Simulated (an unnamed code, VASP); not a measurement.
**SiO2 in two plane-wave programs**

Wanted: the spread between two codes on one cell, functional and k mesh. The cell is taken from a series of runs on this material, whose earlier steps may have relaxed, scaled, displaced or heated it; both programs get it as it stands.

Program: the unnamed code. Level of theory: plane waves, with VASP 6.6.1 beside it; HSE06. Results are calculated unless marked as measured.

**1. Set-up**

Symmetry: Ima2, No. 46, orthorhombic system. The conventional cell has a = 10.319 Å, b = 8.037 Å, c = 4.957 Å, α = 90.00°, β = 90.00°, γ = 90.00°. Nearest to Si lie 4 O at 1.60 to 1.62 Å. Nearest to O lie 2 Si at 1.61 Å. Nearest to O lie 2 Si at 1.62 Å. Nearest to O lie 2 Si at 1.60 Å. Farther neighbours and most contacts between anions are not listed.

Coordinates:

```cif
data_structure
_symmetry_space_group_name_H-M 'Ima2'
_symmetry_Int_Tables_number 46
_cell_length_a 10.3192
_cell_length_b 8.0375
_cell_length_c 4.9565
_cell_angle_alpha 90.000
_cell_angle_beta 90.000
_cell_angle_gamma 90.000
_cell_volume 411.09
loop_
_atom_site_label
_atom_site_type_symbol
_atom_site_symmetry_multiplicity
_atom_site_Wyckoff_symbol
_atom_site_fract_x
_atom_site_fract_y
_atom_site_fract_z
_atom_site_occupancy
Si1 Si 8 c 0.89543 0.35963 0.49864 1
O1 O 8 c 0.91597 0.20061 0.30525 1
O2 O 4 b 0.75000 0.43179 0.45980 1
O3 O 4 a 0.00000 0.50000 0.42700 1
```

**2. The unnamed code: single point, HSE06**

The unnamed code runs on its PAW soft_1 files.

A single point takes one fixed geometry, so differences don't come from the geometry; what else differs is listed under the comparison.

File input.yaml:

```yaml
crystal:
  lattice:
    - [-5.159585, 4.0187395, 2.47825]
    - [5.159585, -4.0187395, 2.47825]
    - [5.159585, 4.0187395, -2.47825]
  atoms:
    - { symbol: Si, position: [0.8609920026, 0.6059280575, 0.4641944468] }
    - { symbol: Si, position: [0.1417336107, 0.3967975558, 0.5358055532] }
    - { symbol: Si, position: [0.8609920026, 0.8967975558, 0.7550639451] }
    - { symbol: Si, position: [0.1417336107, 0.1059280575, 0.2449360549] }
    - { symbol: O, position: [0.8953580643, 0.7787793937, 0.2846405825] }
    - { symbol: O, position: [0.4941388112, 0.6107174818, 0.7153594175] }
    - { symbol: O, position: [0.8953580643, 0.1107174818, 0.6165786706] }
    - { symbol: O, position: [0.4941388112, 0.2787793937, 0.3834213294] }
    - { symbol: O, position: [0.9719919396, 0.790201351, 0.6817905887] }
    - { symbol: O, position: [0.1084107623, 0.290201351, 0.3182094113] }
    - { symbol: O, position: [0.0729961603, 0.5729961603, 0.5] }
    - { symbol: O, position: [0.0729961603, 0.0729961603, 0.0] }
kpoints:
  mp_grid: { grid: [4, 4, 4] }
  band_path:
    path:
      - [0.0, 0.0, 0.0]
      - [0.5, -0.5, -0.5]
      - [0.59833332, -0.59833332, -0.40166668]
      - [0.40166668, -0.40166668, 0.40166668]
      - [-0.30883604, -0.30883604, 0.30883604]
      - [0.30883604, -0.69116396, -0.30883604]
      - [0.0, -0.5, 0.0]
      - [0.25, -0.75, 0.25]
      - [0.0, -0.5, 0.5]
    npoints: 1
hamiltonian:
  xc: hse06
  pseudopotentials: { kind: paw, paw: { folder: soft_1 } }
scf:
  occupations: { method: fixed }
  n_extra_bands: 8
output:
  eigenvalues: true
```

The run is started by

```sh
dft run input.yaml --threads 2 --pin off --max-ram 73728MiB --backend cuda --events-out ev --progress --plain --runs-dir out --devices 1 --max-vram 13GiB
```

Numbers of over 12 decimals in the logs are rounded to 6 here.

The program printed:

```text
scf.n_extra_bands = 8 over 32 filled bands (N_el = 64.0): the run solves 40 bands
GPUs: using 1 of 1 available (devices: 1).
Engine: dft, x86_64-unknown-linux-gnu
Pseudopotentials: kind: paw
Pseudopotential: Si, paw, valence charge 4, recommended cutoff 420 eV (normal), soft_1/Si.paw
Pseudopotential: O, paw, valence charge 6, recommended cutoff 420 eV (normal), soft_1/O.paw
Functional definition: HSE06
  parameter a = 0.25
  parameter omega = 0.11/bohr
  exchange = pbe_x - a*pbe_x_sr(omega) + a*exact_x_sr(omega)
  correlation = pbe_c
davidson cushion auto → on  (no smearing: the cushion is to keep the highest requested band from converging to the state above it; pin scf.eigensolver.cushion to override)
device memory: the entry about to start is reckoned to put 2.5 GiB on a device that reports 31.5 GiB free (of which the cap on the GPU budget leaves the run 13.0 GiB)
GPU FFT provider: cuFFT
GPU libraries: cuBLAS 13.8.2, cuFFT 12.4.0, cuSOLVER 12.3.4
Crystal: 12 atoms, lattice volume = 205.546 Å³
Basis set: ecut = 420 eV, 4025 PW (Γ)
Bands: 40, of which v1, the nominal top of the filled ones, is band 32 counted from 1 (31 counted from 0)
Symmetry: 4 space group operations
Space group: Ima2 (ITA 46), of the structure as read, at distance tolerance 5.9e-5 Å
k-points: 18 of 64 (time reversal used)
Non-local potential: Si, projectors of the file, l = 0: 2, l = 1: 2, l = 2: 1
Non-local potential: O, projectors of the file, l = 0: 2, l = 1: 2, l = 2: 1
PAW form: soft (Blöchl's): semilocal exchange-correlation on the pseudo side does not see the compensation charge
PAW frozen core: Si, regenerated for the run's functional, and the local potential with it (the file was generated under x = pbe(κ = 0.804, μ = 0.219515), c = pbe(β = 0.066725))
PAW frozen core: O, regenerated for the run's functional, and the local potential with it (the file was generated under x = pbe(κ = 0.804, μ = 0.219515), c = pbe(β = 0.066725))
PAW one-centre angular grid: Si, 110 points (default); XC on 64 Gauss nodes
PAW one-centre angular grid: O, 110 points (default); XC on 96 Gauss nodes
Initial density: superposition of atomic densities (chi_scale 0.1, normalization cell, long waves kept (reshape's long-wave potential 0.03 eV rms))
Initial wavefunctions: pseudopotential atomic-orbital guess
GPU buffer pool allocated for 110592 grid points (all kernels)
GPU transforms: local potential and band sums: pruned to the plane-wave sphere, on 48×48×48
Functional: x = pbe(κ = 0.804, μ = 0.219515), c = pbe(β = 0.066725), warm-up for x = pbe(κ = 0.804, μ = 0.219515) + 0.25 (exact − pbe) at short range (hse, ω = 0.207870 Å⁻¹), c = pbe(β = 0.066725); HSE06 as pw.x's `hse` composes it (authors' and Libxc's form: `xc: wpbeh`)
SCF iter   1: F=—  HF=-7103.191983 eV  |F-HF|=—  |Δ(HF+E_count)|=         —  Δρ=1.17e-1  dr2=2.54e1  ethr=1.00e-1  ⟨swp⟩=4.8  Hψ=2683  notcnv=0
preconditioner: auto → none  [insulator: Δε(μ)=7.638 eV  Ē_g=17.483 eV  n_scr=44 (ndim 8)  ℏωp=20.7 eV  f_vac=0.260]
SCF iter   2: F=—  HF=-7096.955994 eV  |F-HF|=—  |Δ(HF+E_count)|=    6.24e0  Δρ=6.04e-2  dr2=3.19e0  ethr=3.97e-2  ⟨swp⟩=4.4  Hψ=2270  notcnv=0
iter 3 solved again at ethr=4.91e-4 eV; its pass at ethr=4.98e-3 eV (dr2=3.14e-1 eV) is discarded
SCF iter   3: F=—  HF=-7096.169655 eV  |F-HF|=—  |Δ(HF+E_count)|=   7.86e-1  Δρ=1.89e-2  dr2=3.12e-1  ethr=4.91e-4  ⟨swp⟩=3.3  Hψ=3741  notcnv=0
SCF iter   4: F=—  HF=-7096.202991 eV  |F-HF|=—  |Δ(HF+E_count)|=   3.33e-2  Δρ=2.57e-3  dr2=1.10e-2  ethr=4.87e-4  ⟨swp⟩=4.3  Hψ=1832  notcnv=0  defer=24
SCF iter   5: F=-7096.200521 eV  HF=-7096.201916 eV  |F-HF|=1.40e-3  |Δ(HF+E_count)|=   1.07e-3  Δρ=1.03e-3  dr2=2.17e-3  ethr=1.72e-5  ⟨swp⟩=4.6  Hψ=2331  notcnv=0
SCF 1 stopped early in 5 iterations: F = -7096.200521 eV  dr2 = 2.17e-3
  greatest PAW one-centre occupation: 0.862 electrons in one spin orbital (limit 2), on the O atom at site 7 (counted from 0), in its partial waves of l = 0
device memory: the entry about to start is reckoned to put 3.1 GiB (of the 3.2 GiB reckoned in all, the device holds 0.1 GiB already) on a device that reports 31.4 GiB free (of which the cap on the GPU budget leaves the run 12.9 GiB)
GPU FFT provider: cuFFT
GPU libraries: cuBLAS 13.8.2, cuFFT 12.4.0, cuSOLVER 12.3.4
Initial density: handed on by an earlier stage of this run
Initial wavefunctions: those handed on with the density
GPU buffer pool allocated for 110592 grid points (all kernels)
GPU transforms: local potential and band sums: pruned to the plane-wave sphere, on 48×48×48
Functional: x = pbe(κ = 0.804, μ = 0.219515) + 0.25 (exact − pbe) at short range (hse, ω = 0.207870 Å⁻¹), c = pbe(β = 0.066725); HSE06 as pw.x's `hse` composes it (authors' and Libxc's form: `xc: wpbeh`)
Exchange kernel: α = 0.2500, screened, ω = 0.2079 Å⁻¹, Wigner–Seitz truncation, v(0) = 1046.3321 eV·Å³, q-mesh 4×4×4, nearest image of the exchange supercell L = 19.83 Å, pair-density grid 30×30×30, without the augmentation charges, whose exchange is taken in its separable form by FFT convolution over the k-point mesh (sized by the pseudopotential files, 45×30×45 at the most), smooth part of the exact exchange by density-matrix convolution in up to 4.88 GiB of GPU memory as planned if the GPU has room (build and FFT work areas not counted)
Frozen-core exchange: fock
SCF iter   1: F=—  HF=-7097.631973 eV  |F-HF|=—  |Δ(HF+E_count)|=         —  Δρ=6.19e-3  dr2=6.61e-2  ethr=3.40e-5  ⟨swp⟩=8.6  Hψ=3498  notcnv=0
preconditioner: auto → none  [insulator: Δε(μ)=7.579 eV  Ē_g=18.354 eV  n_scr=44 (ndim 8)  ℏωp=20.7 eV  f_vac=0.334]
SCF iter   2: F=—  HF=-7097.608138 eV  |F-HF|=—  |Δ(HF+E_count)|=   2.38e-2  Δρ=1.77e-3  dr2=5.39e-3  ethr=3.40e-5  ⟨swp⟩=4.0  Hψ=2153  notcnv=0
SCF iter   3: F=—  HF=-7097.627333 eV  |F-HF|=—  |Δ(HF+E_count)|=   1.92e-2  Δρ=6.05e-4  dr2=7.61e-4  ethr=5.63e-6  ⟨swp⟩=4.9  Hψ=2459  notcnv=0
SCF iter   4: F=—  HF=-7097.627080 eV  |F-HF|=—  |Δ(HF+E_count)|=   2.53e-4  Δρ=1.15e-4  dr2=3.52e-5  ethr=1.11e-6  ⟨swp⟩=3.1  Hψ=1893  notcnv=0
SCF iter   5: F=-7097.627287 eV  HF=-7097.627293 eV  |F-HF|=6.29e-6  |Δ(HF+E_count)|=   2.13e-4  Δρ=7.67e-5  dr2=1.09e-5  ethr=2.77e-8  ⟨swp⟩=6.7  Hψ=3050  notcnv=0  defer=5
SCF 2 stopped early in 5 iterations: F = -7097.627287 eV  dr2 = 1.09e-5
  greatest PAW one-centre occupation: 0.865 electrons in one spin orbital (limit 2), on the O atom at site 7 (counted from 0), in its partial waves of l = 0
hybrid outer 1: dexx = +2.310e-2 eV, tail = 5.80e-5 eV
GPU FFT provider: cuFFT
GPU libraries: cuBLAS 13.8.2, cuFFT 12.4.0, cuSOLVER 12.3.4
GPU buffer pool allocated for 110592 grid points (all kernels)
GPU transforms: local potential and band sums: pruned to the plane-wave sphere, on 48×48×48
Exchange kernel: α = 0.2500, screened, ω = 0.2079 Å⁻¹, Wigner–Seitz truncation, v(0) = 1046.3321 eV·Å³, q-mesh 4×4×4, nearest image of the exchange supercell L = 19.83 Å, pair-density grid 30×30×30, without the augmentation charges, whose exchange is taken in its separable form by FFT convolution over the k-point mesh (sized by the pseudopotential files, 45×30×45 at the most), smooth part of the exact exchange by density-matrix convolution in up to 4.88 GiB of GPU memory as planned if the GPU has room (build and FFT work areas not counted)
Frozen-core exchange: fock
SCF iter   1: F=—  HF=-7097.627517 eV  |F-HF|=—  |Δ(HF+E_count)|=         —  Δρ=5.14e-5  dr2=2.23e-6  ethr=4.53e-7  ⟨swp⟩=5.5  Hψ=1754  notcnv=0
preconditioner: auto → none  [insulator: Δε(μ)=7.554 eV  Ē_g=18.329 eV  n_scr=44 (ndim 8)  ℏωp=20.7 eV  f_vac=0.341]
iter 2 solved again at ethr=2.25e-10 eV; its pass at ethr=2.96e-9 eV (dr2=1.44e-7 eV) is discarded
SCF iter   2: F=—  HF=-7097.627518 eV  |F-HF|=—  |Δ(HF+E_count)|=   9.56e-7  Δρ=1.27e-5  dr2=1.84e-7  ethr=2.25e-10  ⟨swp⟩=2.6  Hψ=4466  notcnv=0
SCF iter   3: F=-7097.627518 eV  HF=-7097.627518 eV  |F-HF|=5.30e-9  |Δ(HF+E_count)|=   7.04e-8  Δρ=4.13e-6  dr2=5.70e-8  ethr=2.25e-10  ⟨swp⟩=3.3  Hψ=2138  notcnv=0
SCF 3 converged in 3 iterations: F = -7097.627518 eV  dr2 = 5.70e-8
hybrid outer 2: dexx = +4.980e-7 eV, tail = 1.27e-7 eV, Δε = 3.61e-3 eV (about 2.40e-4 eV left of the loop's levels)
the search or the solves at the SCF's close seem to have found levels that the self-consistency loop had missed (the run counts 2). By its estimate they hold under 1e-12 electrons; where the run keeps them, the occupations were computed again with them
device memory: the entry about to start is reckoned to put 1.3 GiB on a device that reports 24.5 GiB free (of which the cap on the GPU budget leaves the run 13.0 GiB)
NSCF: frozen V_eff on 9 k-points
hybrid SCF converged: 2 outer / 8 inner (+5 warm-up), last move |dexx| = 4.98e-7 eV, tail = 1.27e-7 eV
Stability not checked: this state was not tested for a lower state beside it, because the functional holds exact exchange (a hybrid, or Hartree-Fock), whose exchange loop this test does not read (fock_operator; see scf.lower_state_search)
Free energy (F): -7097.627519 eV
Frozen-core exchange: fock
Harris-Foulkes:  -7097.627519 eV  (|F-HF|=5.30e-9)
Internal energy: -7097.627519 eV  (E = F + TS)
E sigma→0 (E₀):  -7097.627519 eV
Fermi energy:    -1.573901 eV
--- Per-component energies (eV) ---
  E_band       = -568.653145
  E_kinetic    = 1567.612390
  E_local      = -5826.069550  (includes V_loc(G=0)·N_el)
  E_nonlocal   = 496.309731
  E_hartree    = 2306.346297
  E_xc         = -647.873568
  E_vxc        = -743.112873  (∫ρ·V_xc dr)
  E_exx        = -184.537703  (= α·E_x^exact, valence–valence)
  E_paw        = -3333.113225  (= ΣΔE_a)
  E_vpaw       = -307.014946  (= ΣTr[D̂ρ^β])
  E_aug_tail   = 0.006599  (compensation charges beyond the density's cutoff)
  E_ewald      = -1475.858746
  E_core_change = -0.449744  (= ΣΔE_core)
  E_smearing   = -0.000000  (= −TS)
  E_closure    = 0.000000  (closes the sum)
  Σ components = -7097.627519   (vs F -7097.627519, Δ=9.09e-13)
--- Band table (eV; the first three rows and the last of 18) ---
  k-point 0: bands = [... 28 lower, -2.3947, -2.0510, -1.9593, -1.8841, 5.9794, 9.4511, 9.5244, 9.9382, ... 4 higher]
  k-point 1: bands = [... 28 lower, -2.3377, -2.0486, -1.9553, -1.7782, 6.3544, 8.5432, 9.7403, 9.7593, ... 4 higher]
  k-point 2: bands = [... 28 lower, -2.1282, -2.0843, -1.9124, -1.7209, 7.2135, 7.4214, 9.7140, 9.8414, ... 4 higher]
  k-point 17: bands = [... 28 lower, -2.2703, -2.0126, -1.6841, -1.6022, 7.8117, 8.0673, 8.6819, 8.7730, ... 4 higher]
```

It took 45 s on 1 × NVIDIA H100 80GB HBM3 (shared by up to 6 runs) with 2 threads of AMD EPYC 7R13 (Zen 3), shared host; peak memory 1.7 GiB.

[end of part 1 of 2]

[Lines on the potential files, build, host, timing and source positions are cut from VASP's logs without a mark.]

[Logs are printed without paths, hosts, clocks, repeated set-up lines and the standing remarks that a program may print on its own settings, such as how far it seeks lower states.]

[Hosts, paths, dates, database ids (printed as entryN), source tags and the programs' standing remarks are cut or masked in the printed files.]

[VASP runs that did not converge can be left out without a line of their own.]
